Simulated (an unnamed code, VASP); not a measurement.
## Cross-check of SnPHO3 between VASP and the unnamed code

Wanted: the spread between two codes on one cell, functional and k mesh. The cell is taken from a series of runs on this material, whose earlier steps may have relaxed, scaled, displaced or heated it; both programs get it as it stands.

Calculated with the unnamed code; plane waves, with VASP 6.6.1 beside it; LDA.

### 1. The starting structure

It takes space group Cc (No. 9, monoclinic). The conventional cell has a = 7.076 Å, b = 12.347 Å, c = 4.682 Å, α = 90.00°, β = 120.93°, γ = 90.00°. Nearest to Sn lie 3 O at 2.17 to 2.24 Å. H has 1 P at 1.41 Å nearest. Nearest to P lie 1 H at 1.41 Å and 3 O at 1.54 to 1.55 Å. O has 1 P at 1.54 Å and 1 Sn at 2.24 Å nearest. Nearest to O lie 1 P at 1.54 Å and 1 Sn at 2.17 Å. O has 1 P at 1.55 Å and 1 Sn at 2.19 Å nearest. Farther neighbours and most contacts between anions are not listed.

### 2. VASP: G0W0 gap, LDA

Quasiparticle shifts depend on high empty states and on the cores, so they are the hardest test of two PAW sets.

Lines of VASP's logs that name or quote its potential files are left out.

The run reads the wave functions of an earlier VASP run, which isn't shown here.

INCAR reads:

```
SYSTEM = SnPHO3
PREC = Accurate
ENCUT = 440
ISMEAR = 0
SIGMA = 0.01
LREAL = .FALSE.
GGA = CA
NBANDS = 440
ALGO = EVGW0
NELMGW = 1
ENCUTGW = 100
NOMEGA = 64
PRECFOCK = Fast
NBANDSGW = 48
LWAVE = .FALSE.
LCHARG = .FALSE.
```

POSCAR reads:

```
SnPHO3
1.0
    3.5378500000     -6.1734000000      0.0000000000
    3.5378500000      6.1734000000      0.0000000000
   -2.4064519505      0.0000000000      4.0161146174
Sn H P O
2 2 2 6
Direct
    0.0346348397      0.7576168482      0.9413116492
    0.7576168482      0.0346348397      0.4413116492
    0.4125363365      0.3019608886      0.8969282820
    0.3019608886      0.4125363365      0.3969282820
    0.6386177545      0.3656956079      0.1089343280
    0.3656956079      0.6386177545      0.6089343280
    0.7626875130      0.6070401173      0.4190579079
    0.6070401173      0.7626875130      0.9190579079
    0.5656347291      0.1431609431      0.1739910490
    0.1431609431      0.5656347291      0.6739910490
    0.7922713772      0.3988630448      0.9166467840
    0.3988630448      0.7922713772      0.4166467840
```

KPOINTS reads:

```
Automatic mesh
0
Gamma
2 2 4
0 0 0
```

The projector-augmented-wave data sets are Sn_d_GW, H_GW, P_GW and O_GW (LDA family, release 64).

Run with:

```
mpirun -np 8 vasp_std
```

Numbers of over 12 decimals in the logs are rounded to 6 here.

Log:

```text
[banner, memory and clock lines left out]
running    8 mpi-ranks, on    1 nodes
 distrk:  each k-point on    8 cores,    1 groups
 distr:  one band on    1 cores,    8 groups

 POSCAR found type information on POSCAR SnH P O
 POSCAR found :  4 types and      12 ions
|                                                                             |
|           W    W    AA    RRRRR   N    N  II  N    N   GGGG   !!!           |
|           W    W   A  A   R    R  NN   N  II  NN   N  G    G  !!!           |
|           W    W  A    A  R    R  N N  N  II  N N  N  G       !!!           |
|           W WW W  AAAAAA  RRRRR   N  N N  II  N  N N  G  GGG   !            |
|           WW  WW  A    A  R   R   N   NN  II  N   NN  G    G                |
|           W    W  A    A  R    R  N    N  II  N    N   GGGG   !!!           |
|                                                                             |
|     For optimal performance we recommend to set                             |
|       NCORE = 2 up to number-of-cores-per-socket                            |
|     NCORE specifies how many cores store one orbital (NPAR=cpu/NCORE).      |
|     This setting can greatly improve the performance of VASP for DFT.       |
|     The default, NCORE=1 might be grossly inefficient on modern             |
|     multi-core architectures or massively parallel machines. Do your        |
|     Unfortunately you need to use the default for GW and RPA                |
|     calculations (for HF NCORE is supported but not extensively tested      |
|     yet).                                                                   |
|                                                                             |

|                                                                             |
|           W    W    AA    RRRRR   N    N  II  N    N   GGGG   !!!           |
|           W    W   A  A   R    R  NN   N  II  NN   N  G    G  !!!           |
|           W    W  A    A  R    R  N N  N  II  N N  N  G       !!!           |
|           W WW W  AAAAAA  RRRRR   N  N N  II  N  N N  G  GGG   !            |
|           WW  WW  A    A  R   R   N   NN  II  N   NN  G    G                |
|           W    W  A    A  R    R  N    N  II  N    N   GGGG   !!!           |
|                                                                             |
|     The default for ENCUTGWSOFT is different in this version of VASP.       |
|     please manually set ENCUTGWSOFT =100 in the INCAR file.                 |
|                                                                             |

 LDA part: xc-table for (Slater(with rela. corr.)+CA(PZ))
 , standard interpolation
 found WAVECAR, reading the header
 POSCAR, INCAR and KPOINTS ok, starting setup
 FFT: planning ... GRIDC
 FFT: planning ... GRID_SOFT
 FFT: planning ... GRID
 reading WAVECAR
 the WAVECAR file was read successfully
 initial charge from wavefunction

 The Fermi energy was updated, please check that it is located mid-gap
 values below the HOMO (VB) or above the LUMO (CB) will cause erroneous energies
 E-fermi :   3.2306

 calculate exact exchange contribution
 the WAVEDER file was read successfully
energies w=
    0.000    0.000    0.986    0.000    1.969    0.000    2.948    0.000
    3.921    0.000    4.887    0.000    5.843    0.000    6.789    0.000
    7.723    0.000    8.646    0.000    9.556    0.000   10.455    0.000
   11.341    0.000   12.215    0.000   13.079    0.000   13.932    0.000
   14.776    0.000   15.613    0.000   16.442    0.000   17.266    0.000
   18.086    0.000   18.904    0.000   19.721    0.000   20.539    0.000
   21.359    0.000   22.184    0.000   23.016    0.000   23.856    0.000
   24.707    0.000   25.572    0.000   26.453    0.000   27.353    0.000
   28.275    0.000   29.222    0.000   30.199    0.000   31.209    0.000
   32.256    0.000   33.347    0.000   34.487    0.000   35.682    0.000
   36.941    0.000   38.270    0.000   39.682    0.000   41.187    0.000
   42.799    0.000   44.533    0.000   46.409    0.000   48.450    0.000
   50.683    0.000   53.142    0.000   55.867    0.000   58.910    0.000
   62.334    0.000   66.223    0.000   70.682    0.000   75.852    0.000
   81.921    0.000   89.151    0.000   97.909    0.000  108.737    0.000
  122.459    0.000  140.401    0.000  164.832    0.000  200.000    0.000
 responsefunction array rank=     408
 LDA part: xc-table for (Slater(with rela. corr.)+CA(PZ))
 , standard interpolation

 allocating   8 responsefunctions rank=   408
 shmem allocating  64 responsefunctions rank=   408
 response function shared by NCSHMEM nodes    1
 Doing            8  frequencies on each core in blocks of           64
NQ=   1    0.0000    0.0000    0.0000,
|.........|.........|.........|.........|.........|.........|.........|.........
 performed        868000 updates of chi_q(r,r)
 total number of BLAS operations       1051.97 Gflops
NQ=   2    0.5000    0.0000    0.0000,
|.........|.........|.........|.........|.........|.........|.........|.........
 performed       1863000 updates of chi_q(r,r)
 total number of BLAS operations       2313.77 Gflops
NQ=   3    0.5000    0.5000    0.0000,
|.........|.........|.........|.........|.........|.........|.........|.........
 performed       2731000 updates of chi_q(r,r)
 total number of BLAS operations       3414.99 Gflops
NQ=   4    0.0000    0.0000    0.2500,
|.........|.........|.........|.........|.........|.........|.........|.........
 performed       3726000 updates of chi_q(r,r)
 total number of BLAS operations       4670.45 Gflops
NQ=   5    0.5000    0.0000    0.2500,
|.........|.........|.........|.........|.........|.........|.........|.........
 performed       4890000 updates of chi_q(r,r)
 total number of BLAS operations       6138.95 Gflops
NQ=   6    0.5000    0.5000    0.2500,
|.........|.........|.........|.........|.........|.........|.........|.........
 performed       5885000 updates of chi_q(r,r)
 total number of BLAS operations       7413.47 Gflops
NQ=   7    0.0000    0.0000    0.5000,
|.........|.........|.........|.........|.........|.........|.........|.........
 performed       6753000 updates of chi_q(r,r)
 total number of BLAS operations       8548.13 Gflops
NQ=   8    0.5000    0.0000    0.5000,
|.........|.........|.........|.........|.........|.........|.........|.........
 performed       7748000 updates of chi_q(r,r)
 total number of BLAS operations       9848.26 Gflops
NQ=   9    0.5000    0.5000    0.5000,
|.........|.........|.........|.........|.........|.........|.........|.........
 performed       8616000 updates of chi_q(r,r)
 total number of BLAS operations      10938.44 Gflops
 resolving degeneracies of screened two electron integrals

 calculate QP shifts <psi_nk| G(iteration)W_0 |psi_nk>: iteration 1
 entering main loop
```

Parts of OUTCAR (step 2):

```text
ion  position               nearest neighbor table
   1  0.035  0.758  0.941-  10 2.17  11 2.19   7 2.24
   2  0.758  0.035  0.441-   9 2.17  12 2.19   8 2.24
   3  0.413  0.302  0.897-   5 1.41
   4  0.302  0.413  0.397-   6 1.41
   5  0.639  0.366  0.109-   3 1.41   9 1.54   7 1.54  11 1.55
   6  0.366  0.639  0.609-   4 1.41  10 1.54   8 1.54  12 1.55
   7  0.763  0.607  0.419-   5 1.54   1 2.24
   8  0.607  0.763  0.919-   6 1.54   2 2.24
   9  0.566  0.143  0.174-   5 1.54   2 2.17
  10  0.143  0.566  0.674-   6 1.54   1 2.17
  11  0.792  0.399  0.917-   5 1.55   1 2.19
  12  0.399  0.792  0.417-   6 1.55   2 2.19

  LATTYP: Found a base centered monoclinic cell.
 ALAT       =     7.0757000000
 B/A-ratio  =     1.7449580960
 C/A-ratio  =     0.6616871829
 COS(beta)  =    -0.5139904634

 Subroutine GETGRP returns: Found  2 space group operations
 (whereof  1 operations were pure point group operations)

The static configuration has the point symmetry C_1 .
 The point group associated with its full space group is C_1h.

 Found      9 irreducible k-points:

   k-points           NKPTS =      9   k-points in BZ     NKDIM =     16   number of bands    NBANDS=    440

   dimension x,y,z NGX =    50 NGY =   50 NGZ =   32
   dimension x,y,z NGXF=   100 NGYF=  100 NGZF=   64

   ENCUT  =  440.0 eV  32.34 Ry    5.69 a.u.  12.17 12.17  8.01*2*pi/ulx,y,z

   NELECT =      76.0000    total number of electrons

  energy-cutoff  :      440.00
  volume of cell :      175.43
      direct lattice vectors                 reciprocal lattice vectors
     3.537850000 -6.173400000  0.000000000     0.141328773 -0.080992646  0.084684063
     3.537850000  6.173400000  0.000000000     0.141328773  0.080992646  0.084684063
    -2.406451951  0.000000000  4.016114617     0.000000000  0.000000000  0.248996878

 k-points in reciprocal lattice and weights: Automatic mesh
   0.00000000  0.00000000  0.00000000       0.062
   0.50000000  0.00000000  0.00000000       0.125
   0.50000000  0.50000000  0.00000000       0.062
   0.00000000  0.00000000  0.25000000       0.125
   0.50000000  0.00000000  0.25000000       0.250
   0.50000000  0.50000000  0.25000000       0.125
   0.00000000  0.00000000  0.50000000       0.062
   0.50000000  0.00000000  0.50000000       0.125
   0.50000000  0.50000000  0.50000000       0.062

 E-fermi :   3.2306

 QP shifts <psi_nk| G(iteration)W_0 |psi_nk>: iteration 1
 for sc-GW calculations column KS-energies equals QP-energies in previous step
 and V_xc(KS)=  KS-energies - (<T + V_ion + V_H > + <T+V_H+V_ion>^1  + <V_x>^1)
 k-point   1 :       0.0000    0.0000    0.0000
  band No.  KS-energies  QP-energies   sigma(KS)   V_xc(KS)     V^pw_x(r,r')   Z            occupation Imag(sigma)
    ...
     35      -0.1904      -1.1044     -19.1623     -17.9526     -23.0490       0.7555       2.0000       0.1611
     36      -0.1498      -0.9471     -19.8983     -18.8252     -24.3376       0.7430       2.0000       0.1791
     37       0.7260      -0.1214     -17.4648     -16.3682     -20.1870       0.7727       2.0000       0.1248
     38       1.4980       0.8488     -16.4373     -15.6099     -18.2793       0.7846       2.0000       0.0971
     39       5.1439       6.2216      -9.3184     -10.6482      -5.9788       0.8104       0.0000      -0.1135
     40       6.4001       7.6839     -11.0226     -12.6399      -7.6548       0.7939       0.0000      -0.1271
     41       6.4607       7.6254      -8.8854     -10.3330      -5.2397       0.8046       0.0000      -0.1321
     42       6.6513       7.9310     -10.4225     -12.0356      -6.9425       0.7933       0.0000      -0.1352
    ...

 k-point   2 :       0.5000    0.0000    0.0000
  band No.  KS-energies  QP-energies   sigma(KS)   V_xc(KS)     V^pw_x(r,r')   Z            occupation Imag(sigma)
    ...
     35      -0.2588      -1.1566     -19.3817     -18.1849     -23.5117       0.7501       2.0000       0.1706
     36      -0.1305      -0.9212     -20.0373     -18.9742     -24.4772       0.7437       2.0000       0.1788
     37       0.6231      -0.1520     -16.3139     -15.3152     -18.7254       0.7762       2.0000       0.1194
     38       1.2604       0.5475     -16.4727     -15.5632     -18.4850       0.7839       2.0000       0.1027
     39       5.7046       6.8776     -10.1062     -11.5663      -6.6567       0.8033       0.0000      -0.1187
     40       5.9224       7.0869      -9.9824     -11.4325      -6.5423       0.8030       0.0000      -0.1224
     41       6.3572       7.5874     -10.0185     -11.5631      -6.5225       0.7965       0.0000      -0.1319
     42       6.8863       8.1823      -9.9457     -11.5690      -6.2862       0.7983       0.0000      -0.1366
    ...

 k-point   3 :       0.5000    0.5000    0.0000
  band No.  KS-energies  QP-energies   sigma(KS)   V_xc(KS)     V^pw_x(r,r')   Z            occupation Imag(sigma)
    ...
     35      -0.1753      -0.9889     -19.8477     -18.7597     -24.0854       0.7477       2.0000       0.1713
     36      -0.1689      -0.9619     -20.0209     -18.9522     -24.5103       0.7420       2.0000       0.1815
     37       0.7855       0.0305     -15.9082     -14.9420     -17.9969       0.7814       2.0000       0.1101
     38       0.8237      -0.0345     -16.0798     -14.9859     -18.1227       0.7845       2.0000       0.1088
     39       5.5087       6.6357      -9.0921     -10.4920      -5.6515       0.8051       0.0000      -0.1194
     40       5.8360       7.0034     -10.3365     -11.7880      -7.0266       0.8043       0.0000      -0.1162
     41       6.3812       7.6414     -10.7359     -12.3178      -7.2889       0.7966       0.0000      -0.1265
     42       6.5378       7.8075     -10.5251     -12.1143      -6.9966       0.7989       0.0000      -0.1260
    ...

 k-point   4 :       0.0000    0.0000    0.2500
  band No.  KS-energies  QP-energies   sigma(KS)   V_xc(KS)     V^pw_x(r,r')   Z            occupation Imag(sigma)
    ...
     35      -0.2551      -1.1434     -19.2017     -18.0183     -23.2348       0.7505       2.0000       0.1695
     36       0.1056      -0.6690     -19.5552     -18.5211     -23.7097       0.7490       2.0000       0.1683
     37       0.5306      -0.2995     -17.2035     -16.1254     -19.9506       0.7700       2.0000       0.1290
     38       1.2183       0.5216     -16.5003     -15.6101     -18.5222       0.7827       2.0000       0.1042
     39       5.1463       6.2452      -9.6255     -10.9875      -6.2840       0.8068       0.0000      -0.1143
     40       5.7973       6.8874      -9.4168     -10.7792      -6.1392       0.8001       0.0000      -0.1239
     41       6.4294       7.6992     -10.2676     -11.8591      -6.7735       0.7979       0.0000      -0.1281
     42       7.0080       8.3231     -10.6798     -12.3313      -7.2006       0.7963       0.0000      -0.1307
    ...

[... 4 further parts left out ...]
```

[end of part 1 of 2]

[Lines on the potential files, build, host, timing and source positions are cut from VASP's logs without a mark.]

[Logs are printed without paths, hosts, clocks, repeated set-up lines and the standing remarks that a program may print on its own settings, such as how far it seeks lower states.]

[Hosts, paths, dates, database ids (printed as entryN), source tags and the programs' standing remarks are cut or masked in the printed files.]

[VASP runs that did not converge can be left out without a line of their own.]
